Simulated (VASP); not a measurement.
Al₂Os (database structure): one PBE single-point calculation in two programs

```
Al Os
1.0
    -1.57853    1.57853    4.15403
     1.57853   -1.57853    4.15403
     1.57853    1.57853   -4.15403
Al Os
2 1
Direct
  0.33870 0.33870 0.00000
  0.66130 0.66130 0.00000
  0.00000 0.00000 0.00000
```

Each program uses its own PAW datasets. VASP's cell holds 14 valence electrons and the unnamed code's 22. The unnamed code's stress includes a Pulay correction; VASP's doesn't.

Cutoffs: 520 eV in VASP, 420 eV in the unnamed code. k meshes: 12×12×12 and 12×12×12.

```tsv
	VASP	unnamed code
gap between bands v and c	0.30 eV	0.30 eV
least direct gap	1.24 eV	1.25 eV
pressure	4.1 GPa	4.2 GPa
largest force	0.11 eV/Å	0.11 eV/Å
```

Band v is the last that the valence electrons fill when counted band by band, and c is the next. Levels in eV from the top of v, the unnamed code:

```json
{"point": "Γ", "v−1": "-1.93", "v": "-0.75", "c": "3.08", "c+1": "4.38"}
{"point": "X", "v−1": "-1.51", "v": "-0.70", "c": "0.86", "c+1": "1.97"}
{"point": "P", "v−1": "-1.87", "v": "-0.63", "c": "0.86", "c+1": "1.54"}
{"point": "N", "v−1": "-2.70", "v": "-1.32", "c": "1.02", "c+1": "3.32"}
{"point": "M", "v−1": "-1.44", "v": "-0.71", "c": "2.68", "c+1": "2.68"}
{"point": "S", "v−1": "-2.43", "v": "-1.28", "c": "0.71", "c+1": "2.96"}
{"point": "S_0", "v−1": "-2.43", "v": "-1.28", "c": "0.71", "c+1": "2.96"}
{"point": "R", "v−1": "-1.47", "v": "-1.34", "c": "0.66", "c+1": "2.24"}
```

VASP:

```
point    v−1      v     c   c+1
    Γ  -1.93  -0.77  3.07  4.45
    X  -1.50  -0.70  0.84  1.96
    P  -1.88  -0.63  0.84  1.54
    N  -2.71  -1.32  1.01  3.31
    M  -1.44  -0.73  2.70  2.70
    S  -2.43  -1.28  0.70  3.00
  S_0  -2.43  -1.28  0.70  3.00
    R  -1.47  -1.33  0.64  2.23
```

Forces (eV/Å), VASP:

```json
{"atom": "Al", "Fx": "0.000", "Fy": "0.000", "Fz": "-0.110"}
{"atom": "Al", "Fx": "0.000", "Fy": "0.000", "Fz": "0.110"}
{"atom": "Os", "Fx": "0.000", "Fy": "0.000", "Fz": "0.000"}
```

unnamed code:

```tsv
atom	Fx	Fy	Fz
Al	0.000	0.000	-0.106
Al	0.000	0.000	0.106
Os	0.000	0.000	0.000
```

Run time: the PBE single point behind this (3 atoms in its input) needed 98 s (wall time) on one MPI rank of Intel Xeon Platinum 8488C. The command was `mpirun -np 1 vasp_std`. The host was shared, so the time is rough.
